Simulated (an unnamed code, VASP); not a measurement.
## HfRu in two plane-wave programs

Wanted: the spread between two codes on one cell, functional and k mesh.

Calculated with the unnamed code; plane waves, with VASP 6.6.1 beside it; relaxation of cell and atoms at r2SCAN.

### 1. The structure

It takes space group Pm-3m (No. 221, cubic). Conventional cell: a = 3.233 Å, b = 3.233 Å, c = 3.233 Å, α = 90.00°, β = 90.00°, γ = 90.00°. Nearest to Hf lie 8 Ru at 2.80 Å. Nearest to Ru lie 8 Hf at 2.80 Å. Farther neighbours are not listed.

### 2. VASP: relaxation of cell and atoms, r2SCAN

The relaxed volume is the usual yardstick between codes: its relative difference is about their pressure difference at one cell divided by the bulk modulus.

Lines of VASP's logs that name or quote its potential files are left out.

Contents of INCAR:

```
SYSTEM = HfRu
PREC = Accurate
ENCUT = 520
EDIFF = 1E-06
NELM = 100
ISMEAR = -1
SIGMA = 0.05
LREAL = .FALSE.
ALGO = Normal
METAGGA = R2SCAN
LASPH = .TRUE.
NBANDS = 18
LORBIT = 11
LWAVE = .FALSE.
LCHARG = .FALSE.
KPAR = 2
IBRION = 2
NSW = 60
ISIF = 3
EDIFFG = -0.01
```

Contents of POSCAR:

```
HfRu
1.0
    3.2330000000      0.0000000000      0.0000000000
    0.0000000000      3.2330000000      0.0000000000
    0.0000000000      0.0000000000      3.2330000000
Hf Ru
1 1
Direct
    0.0000000000      0.0000000000      0.0000000000
    0.5000000000      0.5000000000      0.5000000000
```

Contents of KPOINTS:

```
Automatic mesh
0
Gamma
7 7 7
0 0 0
```

The projector-augmented-wave data sets are Hf_pv and Ru_pv (PBE family, release 64).

The run is started by

```sh
mpirun -np 2 vasp_std
```

Numbers of over 12 decimals in the logs are rounded to 6 here.

The log of the run:

```text
[banner, memory and clock lines left out]
running    2 mpi-ranks, on    1 nodes
 distrk:  each k-point on    1 cores,    2 groups
 distr:  one band on    1 cores,    1 groups

 POSCAR found type information on POSCAR HfRu
 POSCAR found :  2 types and       2 ions
|                                                                             |
|               ----> ADVICE to this user running VASP <----                  |
|                                                                             |
|     You enforced a specific xc type in the INCAR file but a different       |
|     [... a line on the potential file left out ...]
|     I HOPE YOU KNOW WHAT YOU ARE DOING!                                     |
|                                                                             |

 LDA part: xc-table for (None), standard interpolation
 POSCAR, INCAR and KPOINTS ok, starting setup
 FFT: planning ... GRIDC
 FFT: planning ... GRID_SOFT
 FFT: planning ... GRID
 WAVECAR not read
 entering main loop
       N       E                     dE             d eps       ncg     rms          rms(c)
DAV:   1     0.116493087175E+03    0.11649E+03   -0.14488E+04   720   0.139E+03
DAV:   2    -0.758149555373E+02   -0.19231E+03   -0.18929E+03   832   0.391E+02
DAV:   3    -0.801416888914E+02   -0.43267E+01   -0.42925E+01   822   0.540E+01
DAV:   4    -0.801826548768E+02   -0.40966E-01   -0.40947E-01   926   0.514E+00
DAV:   5    -0.801833147402E+02   -0.65986E-03   -0.65981E-03   838   0.527E-01    0.692E+01
DAV:   6    -0.725932481169E+02    0.75901E+01   -0.65339E+00   738   0.231E+01    0.311E+01
DAV:   7    -0.732385319242E+02   -0.64528E+00   -0.11029E+01   790   0.168E+01    0.294E+01
DAV:   8    -0.723777516993E+02    0.86078E+00   -0.43362E+00   760   0.117E+01    0.671E+00
DAV:   9    -0.723978543459E+02   -0.20103E-01   -0.12185E-01   826   0.247E+00    0.226E+00
DAV:  10    -0.723963570863E+02    0.14973E-02   -0.90353E-03   804   0.837E-01    0.559E-01
DAV:  11    -0.723963498887E+02    0.71977E-05   -0.32583E-04   940   0.155E-01    0.267E-01
DAV:  12    -0.723963745181E+02   -0.24629E-04   -0.20502E-04   762   0.115E-01    0.108E-01
DAV:  13    -0.723963672332E+02    0.72849E-05   -0.10850E-05   840   0.263E-02    0.101E-02
DAV:  14    -0.723963672179E+02    0.15284E-07   -0.44128E-07   430   0.533E-03
   1 F= -.72396367E+02 E0= -.72394936E+02  d E =-.723964E+02
 curvature:   0.00 expect dE= 0.000E+00 dE for cont linesearch  0.000E+00
 trial: gam= 0.00000 g(F)=  0.000E+00 g(S)=  0.429E-02 ort = 0.000E+00 (trialstep = 0.100E+01)
 search vector abs. value=  0.429E-02
 bond charge predicted
       N       E                     dE             d eps       ncg     rms          rms(c)
DAV:   1    -0.725268147394E+02   -0.13045E+00   -0.22528E+00   728   0.146E+01    0.651E+00
DAV:   2    -0.725068793900E+02    0.19935E-01   -0.24690E+00   756   0.918E+00    0.532E+00
DAV:   3    -0.723938276504E+02    0.11305E+00   -0.64276E-01   758   0.432E+00    0.536E-01
DAV:   4    -0.723933095246E+02    0.51813E-03   -0.17193E-02   768   0.102E+00    0.247E-01
DAV:   5    -0.723933108498E+02   -0.13252E-05   -0.10461E-03   834   0.199E-01    0.289E-01
DAV:   6    -0.723933953875E+02   -0.84538E-04   -0.10430E-04   916   0.629E-02    0.902E-02
DAV:   7    -0.723934107466E+02   -0.15359E-04   -0.27186E-05   918   0.291E-02    0.509E-02
DAV:   8    -0.723934090317E+02    0.17148E-05   -0.32603E-06   748   0.974E-03    0.220E-03
DAV:   9    -0.723934085821E+02    0.44962E-06   -0.29573E-07   396   0.371E-03
   2 F= -.72393409E+02 E0= -.72391726E+02  d E =0.295864E-02
 trial-energy change:    0.002959  1 .order    0.002822   -0.004285    0.009928
 step:   0.2896(harm=  0.3015)  dis= 0.00000  next Energy=   -72.396984 (dE=-0.617E-03)
 bond charge predicted
       N       E                     dE             d eps       ncg     rms          rms(c)
DAV:   1    -0.724657725111E+02   -0.72363E-01   -0.11508E+00   728   0.105E+01    0.466E+00
DAV:   2    -0.724642369770E+02    0.15355E-02   -0.13829E+00   756   0.673E+00    0.366E+00
DAV:   3    -0.723965396807E+02    0.67697E-01   -0.41138E-01   754   0.332E+00    0.374E-01
DAV:   4    -0.723969861419E+02   -0.44646E-03   -0.91742E-03   770   0.719E-01    0.192E-01
DAV:   5    -0.723969151359E+02    0.71006E-04   -0.77609E-04   810   0.166E-01    0.123E-01
DAV:   6    -0.723969440423E+02   -0.28906E-04   -0.70072E-05   948   0.505E-02    0.665E-02
DAV:   7    -0.723969559150E+02   -0.11873E-04   -0.15625E-05   840   0.233E-02    0.213E-02
DAV:   8    -0.723969570321E+02   -0.11172E-05   -0.82710E-07   580   0.461E-03    0.869E-03
DAV:   9    -0.723969576385E+02   -0.60633E-06   -0.11229E-07   390   0.270E-03
   3 F= -.72396958E+02 E0= -.72395469E+02  d E =-.590421E-03
 curvature:  -0.15 expect dE=-0.897E-06 dE for cont linesearch -0.897E-06
 trial: gam=-0.03588 g(F)=  0.296E-66 g(S)=  0.595E-05 ort = 0.160E-03 (trialstep = 0.858E+00)
 search vector abs. value=  0.836E-08
 reached required accuracy - stopping structural energy minimisation
```

Hardware: 2 MPI ranks of AMD EPYC 7R43 (Zen 3), shared host.

Parts of OUTCAR (step 2):

```text
ion  position               nearest neighbor table
   1  0.000  0.000  0.000-   2 2.80   2 2.80   2 2.80   2 2.80   2 2.80   2 2.80   2 2.80   2 2.80

  LATTYP: Found a simple cubic cell.
 ALAT       =     3.2330000000

 Subroutine GETGRP returns: Found 48 space group operations
 (whereof 48 operations were pure point group operations)

The static configuration has the point symmetry O_h .

 Found     20 irreducible k-points:

   k-points           NKPTS =     20   k-points in BZ     NKDIM =     20   number of bands    NBANDS=     18

   dimension x,y,z NGX =    24 NGY =   24 NGZ =   24
   dimension x,y,z NGXF=    48 NGYF=   48 NGZF=   48

   ENCUT  =  520.0 eV  38.22 Ry    6.18 a.u.   6.01  6.01  6.01*2*pi/ulx,y,z

   NELECT =      24.0000    total number of electrons

 k-points in reciprocal lattice and weights: Automatic mesh
   0.00000000  0.00000000  0.00000000       0.003
   0.14285714  0.00000000  0.00000000       0.017
   0.28571429  0.00000000  0.00000000       0.017
   0.42857143  0.00000000  0.00000000       0.017
   0.14285714  0.14285714  0.00000000       0.035
   0.28571429  0.14285714  0.00000000       0.070
   0.42857143  0.14285714  0.00000000       0.070
   0.28571429  0.28571429  0.00000000       0.035
   0.42857143  0.28571429  0.00000000       0.070
[...]
0.42857143  0.42857143  0.28571429       0.070
   0.42857143  0.42857143  0.42857143       0.023

 average (electrostatic) potential at core
       1 -39.5249       2 -76.1777

 E-fermi :   8.5620

 k-point     1 :       0.0000    0.0000    0.0000
  band No.  band energies     occupation
    ...
      8       3.4058      2.00000
      9       3.4058      2.00000
     10       6.7744      2.00000
     11       6.7744      2.00000
     12       6.7744      2.00000
     13      10.8925      0.00000
     14      10.8925      0.00000
     15      14.4716      0.00000
     16      14.4716      0.00000
     17      14.4716      0.00000
    ...

 k-point     2 :       0.1429    0.0000    0.0000
  band No.  band energies     occupation
    ...
      8       3.6250      2.00000
      9       3.7288      2.00000
     10       6.7146      2.00000
     11       6.7146      2.00000
     12       6.8906      2.00000
     13      10.3715      0.00000
     14      11.0333      0.00000
     15      13.0102      0.00000
     16      13.0102      0.00000
     17      14.1933      0.00000
    ...

 k-point     3 :       0.2857    0.0000    0.0000
  band No.  band energies     occupation
    ...
      8       4.2408      2.00000
      9       4.4227      2.00000
     10       6.6117      2.00000
     11       6.6117      2.00000
     12       7.1791      2.00000
     13       9.1387      0.00002
     14      10.9355      0.00000
     15      11.2759      0.00000
     16      11.2759      0.00000
     17      13.5588      0.00000
    ...

  Total       -0.0090681     -0.0090681     -0.0090681      0.0000000      0.0000000     -0.0000000
  in kB       -0.4321433     -0.4321433     -0.4321433      0.0000000      0.0000000     -0.0000000
  external PRESSURE =      -0.4321433 kB  Pullay stress =       0.0000000 kB

  energy-cutoff  :      520.00
  volume of cell :       33.62
      direct lattice vectors                 reciprocal lattice vectors
     3.227504565  0.000000000  0.000000000     0.309836897 -0.000000000  0.000000000
     0.000000000  3.227504565  0.000000000     0.000000000  0.309836897  0.000000000
    -0.000000000  0.000000000  3.227504565    -0.000000000  0.000000000  0.309836897

 POSITION                                       TOTAL-FORCE (eV/Angst)
 -----------------------------------------------------------------------------------
      0.00000      0.00000      0.00000         0.000000      0.000000      0.000000
      1.61375      1.61375      1.61375        -0.000000      0.000000      0.000000
 -----------------------------------------------------------------------------------
    total drift:                                0.000000     -0.000000     -0.000000

  FREE ENERGIE OF THE ION-ELECTRON SYSTEM (eV)
  ---------------------------------------------------
  free  energy   TOTEN  =       -72.3969576385 eV

  energy  without entropy=      -72.3939802556  energy(sigma->0) =      -72.39546895

 reached required accuracy - stopping structural energy minimisation

 total charge
# of ion       s       p       d       tot
------------------------------------------
    1        0.415   6.597   1.511   8.523
    2        0.384   6.242   6.102  12.729
--------------------------------------------------
tot          0.800  12.840   7.612  21.252

[... 3 further parts left out ...]
```

CONTCAR:

```
HfRu
   1.00000000000000
     3.2275045650925418    0.0000000000000000    0.0000000000000000
     0.0000000000000000    3.2275045650925418    0.0000000000000000
    -0.0000000000000000    0.0000000000000000    3.2275045650925418
  Hf              Ru
     1     1
Direct
     0.0000000000000000    0.0000000000000000    0.0000000000000000
     0.5000000000000000    0.5000000000000000    0.5000000000000000
```

The k-mesh is coarse for a metal. Harder data sets than Hf_pv exist (the GW ones), and pressures, volumes and forces can shift noticeably with them. The PAW data sets were made with PBE, which is usual practice but a small mismatch for other functionals. The run keeps the 48 symmetry operations of its start, so it cannot find a distortion of lower symmetry.

### 3. The unnamed code: relaxation of cell and atoms, r2SCAN

The unnamed code runs on its default PAW (the set named soft_2) files.

The same cell, functional, mesh and smearing now go to the unnamed code, which takes its cutoff from its data sets.

Contents of input.yaml:

```yaml
crystal:
  lattice:
    - [3.233, 0.0, 0.0]
    - [0.0, 3.233, 0.0]
    - [0.0, 0.0, 3.233]
  atoms:
    - { symbol: Hf, position: [0.0, 0.0, 0.0] }
    - { symbol: Ru, position: [0.5, 0.5, 0.5] }
hamiltonian:
  xc: r2scan
  pseudopotentials: { kind: paw }
kpoints:
  mp_grid: { grid: [7, 7, 7] }
scf:
  occupations: { method: fermi_dirac, width: 0.05 }
relax:
  f_tol: 0.01
  max_steps: 60
  cell: { stress_tol: 0.05 }
output:
  forces: true
  stress: true
```

The run is started by

```sh
dft run input.yaml --threads 4 --pin off --max-ram 9216MiB --backend cpu --events-out ev --progress --plain --runs-dir out
```

The log of the run:

```text
Engine: dft, aarch64-unknown-linux-gnu
Pseudopotentials: kind: paw
Pseudopotential: Hf, paw, valence charge 26, recommended cutoff 500 eV (meta_gga), Hf.paw
Pseudopotential: Ru, paw, valence charge 16, recommended cutoff 500 eV (meta_gga), Ru.paw
Functional definition: r2SCAN
  parameter k0 = 0.174
  parameter k1 = 0.065
  parameter a1 = 4.9479
  exchange = r2scan_x(k0 = k0, k1 = k1, a1 = a1)
  correlation = r2scan_c
Crystal: 2 atoms, lattice volume = 33.792 Å³
Basis set: ecut = 500 eV, 847 PW (Γ), exchange–correlation on 96×96×96 points (64 copies of the dense FFT grid, shifted against one another)
Bands: 26, of which v1, the nominal top of the filled ones, is band 21 counted from 1 (20 counted from 0)
Symmetry: 48 space group operations
Space group: Pm-3m (ITA 221), of the structure as read, at distance tolerance 3.2e-5 Å
k-points: 20 of 343
Non-local potential: Hf, projectors of the file, l = 0: 3, l = 1: 2, l = 2: 2, l = 3: 3
Non-local potential: Ru, projectors of the file, l = 0: 3, l = 1: 2, l = 2: 2, l = 3: 1
PAW form: soft (Blöchl's): semilocal exchange-correlation on the pseudo side does not see the compensation charge
PAW frozen core: Hf, regenerated for the run's functional (the file was generated under x = pbe(κ = 0.804, μ = 0.219515), c = pbe(β = 0.066725))
PAW frozen core: Ru, regenerated for the run's functional (the file was generated under x = pbe(κ = 0.804, μ = 0.219515), c = pbe(β = 0.066725))
PAW one-centre angular grid: Hf, 974 points (default); XC on 160 Gauss nodes
PAW one-centre angular grid: Ru, 590 points (default); XC on 160 Gauss nodes
Initial density: superposition of atomic densities (neutral atoms: chi_scale 0, normalization atom), corrected by the library's trained network
Initial wavefunctions: pseudopotential atomic-orbital guess
Functional: x = r2scan, c = r2scan; τ floored in thin density (d = 2e-4 eV/Å³)
SCF iter   1: F=—  HF=-21625.499548 eV  |F-HF|=—  |Δ(HF+E_count)|=         —  Δρ=1.17e-2  dr2=3.37e-2  dr2_τ=4.60e-2  ethr=1.77e-3  ⟨swp⟩=5.4  Hψ=1924  notcnv=0
preconditioner: auto → Resta (q_TF=auto, 2.829 Å⁻¹)  ε∞=6.3  [insulator: Δε(μ)=0.455 eV  Ē_g=15.701 eV  σ=0.050 eV  W_gap=0.56  n_scr=18 (ndim 8)  ℏωp=36.1 eV  f_vac=0.000  D(μ)=0.42/eV (n_scr^D=0)  ε∞_Penn≈6.3]
SCF iter   2: F=—  HF=-21625.514471 eV  |F-HF|=—  |Δ(HF+E_count)|=   1.49e-2  Δρ=7.29e-3  dr2=3.14e-2  dr2_τ=4.71e-3  ethr=8.02e-5  ⟨swp⟩=2.0  Hψ=1189  notcnv=0  defer=7
SCF iter   3: F=—  HF=-21625.509117 eV  |F-HF|=—  |Δ(HF+E_count)|=   5.35e-3  Δρ=3.73e-3  dr2=2.09e-3  dr2_τ=3.14e-4  ethr=7.48e-5  ⟨swp⟩=2.8  Hψ=840  notcnv=0  defer=7
SCF iter   4: F=—  HF=-21625.509497 eV  |F-HF|=—  |Δ(HF+E_count)|=   3.80e-4  Δρ=1.14e-3  dr2=2.60e-4  dr2_τ=3.70e-5  ethr=4.99e-6  ⟨swp⟩=2.3  Hψ=935  notcnv=0  defer=7
SCF iter   5: F=—  HF=-21625.509518 eV  |F-HF|=—  |Δ(HF+E_count)|=   2.16e-5  Δρ=3.06e-4  dr2=2.94e-5  dr2_τ=2.74e-6  ethr=6.19e-7  ⟨swp⟩=2.0  Hψ=890  notcnv=0  defer=7
SCF iter   6: F=—  HF=-21625.509522 eV  |F-HF|=—  |Δ(HF+E_count)|=   3.93e-6  Δρ=1.50e-4  dr2=1.32e-5  dr2_τ=1.01e-6  ethr=7.01e-8  ⟨swp⟩=2.0  Hψ=632  notcnv=0  defer=7
SCF iter   7: F=—  HF=-21625.509522 eV  |F-HF|=—  |Δ(HF+E_count)|=   5.61e-7  Δρ=6.46e-5  dr2=2.42e-6  dr2_τ=3.10e-8  ethr=3.14e-8  ⟨swp⟩=1.0  Hψ=513  notcnv=0  defer=7
SCF iter   8: F=—  HF=-21625.509522 eV  |F-HF|=—  |Δ(HF+E_count)|=   9.55e-8  Δρ=1.34e-5  dr2=1.10e-7  dr2_τ=1.13e-9  ethr=5.75e-9  ⟨swp⟩=1.3  Hψ=519  notcnv=0  defer=7
SCF iter   9: F=-21625.509522 eV  HF=-21625.509522 eV  |F-HF|=1.07e-9  |Δ(HF+E_count)|=   8.43e-9  Δρ=1.40e-6  dr2=1.22e-9  dr2_τ=4.91e-11  ethr=2.38e-10  ⟨swp⟩=4.0  Hψ=1642  notcnv=0
SCF 1 converged in 9 iterations: F = -21625.509522 eV  dr2 = 1.22e-9
  greatest PAW one-centre occupation: 0.998 electrons in one spin orbital (limit 2), on the Hf atom at site 0 (counted from 0), in its partial waves of l = 3
relax step   1: F+E_penalty+E_count = -21625.50952156 eV  Δ(F+E_penalty+E_count) = +0.000e0 eV  max|allowed force component| = 2.051e-29 eV/Å  Δτ_max = 0.0000 Å  P = -0.136 GPa  Ω = 33.792 Å³  (9 SCF iters, dr2 threshold 1.00e-7 eV, accepted)
[...]
relax step   2: F+E_penalty+E_count = -21625.50950442 eV  Δ(F+E_penalty+E_count) = +1.713e-5 eV  max|allowed force component| = 8.415e-30 eV/Å  Δτ_max = 0.0000 Å  P = +0.336 GPa  Ω = 33.717 Å³  energy of the carried Pulay correction = +2.981e-5 eV  (6 SCF iters, dr2 threshold 4.59e-8 eV, rejected (line search))
[...]
relax step   3: F+E_penalty+E_count = -21625.50953933 eV  Δ(F+E_penalty+E_count) = -1.777e-5 eV  max|allowed force component| = 4.444e-29 eV/Å  Δτ_max = 0.0000 Å  P = -0.000 GPa  Ω = 33.771 Å³  energy of the carried Pulay correction = +8.571e-6 eV  (8 SCF iters, accepted)
[...]
relax step   4: F+E_penalty+E_count = -21625.50952825 eV  Δ(F+E_penalty+E_count) = +1.108e-5 eV  max|allowed force component| = 5.785e-30 eV/Å  Δτ_max = 0.0000 Å  P = -0.001 GPa  Ω = 33.771 Å³  stress off target by 6.17e-4 GPa  SCF on the basis re-selected at this cell (its energy is not comparable with the rows above)  (4 SCF iters)
basis re-selected at this cell: Δ(F+E_penalty+E_count) = +1.108e-5 eV, ΔP = -0.000 GPa vs the last step (what re-selecting the basis moved, of the pressure what is left beyond the Pulay correction that the steps carried, after the strain that the cell walked since its last selection, with what the two solves' SCF thresholds leave and, on support functions, any second-order correction that the steps lacked; it is no m [...]
SCF converged after 4 iterations
Free energy (F): -21625.509528 eV
Harris-Foulkes:  -21625.509528 eV  (|F-HF|=0.00e0)
Internal energy: -21625.506505 eV  (E = F + TS)
E sigma→0 (E₀):  -21625.508016 eV
Entropy (-TS):   -0.003024 eV (-1.512 meV/atom)
Fermi energy:    22.745938 eV
--- Per-component energies (eV) ---
  E_band       = 13.558516
  E_kinetic    = 940.689549
  E_local      = -6084.446337  (includes V_loc(G=0)·N_el)
  E_nonlocal   = -904.333031
  E_hartree    = 2700.545305
  E_xc         = -468.937584
  E_vxc        = -562.105886  (∫ρ·V_xc dr)
  E_paw        = -10432.656769  (= ΣΔE_a)
  E_vpaw       = 1189.275599  (= ΣTr[D̂ρ^β])
  E_aug_tail   = 0.000080  (compensation charges beyond the density's cutoff)
  E_vtau       = 33.387966  (kinetic-family band-sum trace: ∫τ·v_τ [+ j·A + Jᵃ·Aᵃ] dr)
  E_ewald      = -7376.378284
  E_core_change = 0.010566  (= ΣΔE_core)
  E_smearing   = -0.003024  (= −TS)
  E_closure    = -0.000000  (closes the sum)
  Σ components = -21625.509528   (vs F -21625.509528, Δ=0.00e0)
--- Forces (eV/Å), atoms counted from 1 ---
  atom   1  Hf    -0.00000000    -0.00000000    -0.00000000
  atom   2  Ru     0.00000000     0.00000000    -0.00000000
  max |Σ_I F_I| component: 2.23e-29 eV/Å
--- Stress (GPa, compression-positive) ---
       -0.000617       0.000000      -0.000000
        0.000000      -0.000617      -0.000000
       -0.000000      -0.000000      -0.000617
  P = ⅓ Tr σ = -0.0006 GPa (-0.006 kbar)
--- Relaxed structure (3 steps of the walk, 2 accepted, 1 SCFs on fresh bases) ---
  F+E_penalty+E_count = -21625.50952825 eV   max|allowed force component| = 5.785e-30 eV/Å   (the final SCF, on the basis selected at the relaxed cell)
  cell:  # Å, volume = 33.7706 Å³
    - [3.232309, 0.0, 0]
    - [0.0, 3.232309, 0.0]
    - [0, 0.0, 3.232309]
  atoms:
    - { symbol: Hf, position: [0, 0, 0] }
    - { symbol: Ru, position: [0.500000, 0.500000, 0.500000] }
```

The job ended after 2.4 s (4 threads of Arm Neoverse V2, shared host; peak memory 0.4 GiB).

### 4. Side by side

Known differences besides the PAW data sets themselves: VASP keeps PBE cores, the unnamed code makes them for the functional; both relaxations stop at a tolerance, which leaves soft axes loose, and VASP keeps its plane-wave basis; the data sets hold 42 valence electrons in the unnamed code (default PAW (the set named soft_2) files) and 24 in VASP; the cutoff is 500 eV in the unnamed code and 520 eV in VASP; the unnamed code adds a Pulay correction to the stress that steers its cell, VASP none. Total energies have different zeros and are not compared.

The two programs side by side:

| quantity | unnamed code | VASP | difference |
| --- | --- | --- | --- |
| volume (Å³) | 33.77 | 33.62 | +0.45 % |
| edge a after relaxation, in the typed setting (Å) | 3.232 | 3.228 | +0.15 % |

The walks stopped with 0.00 GPa left in the unnamed code and -0.04 GPa in VASP; each walk ends within a tolerance, so the volume difference is uncertain by about these residues over the bulk modulus, most in soft cells.

### 5. Outcome

```yaml
difference_in_volume_relaxation_of_cell_and_atoms_r2scan: 0.45 %
```

What this shows: The difference in volume is 0.45 % (relaxation of cell and atoms, r2SCAN), within the 1.2 % picked in this series as the mark of a large difference, as far as the stopping tolerances let one tell. How closely two codes agree says nothing of how well the functional describes the real material.

[Lines on the potential files, build, host, timing and source positions are cut from VASP's logs without a mark.]

[Logs are printed without paths, hosts, clocks, repeated set-up lines and the standing remarks that a program may print on its own settings, such as how far it seeks lower states.]

[Hosts, paths, dates, database ids (printed as entryN), source tags and the programs' standing remarks are cut or masked in the printed files.]
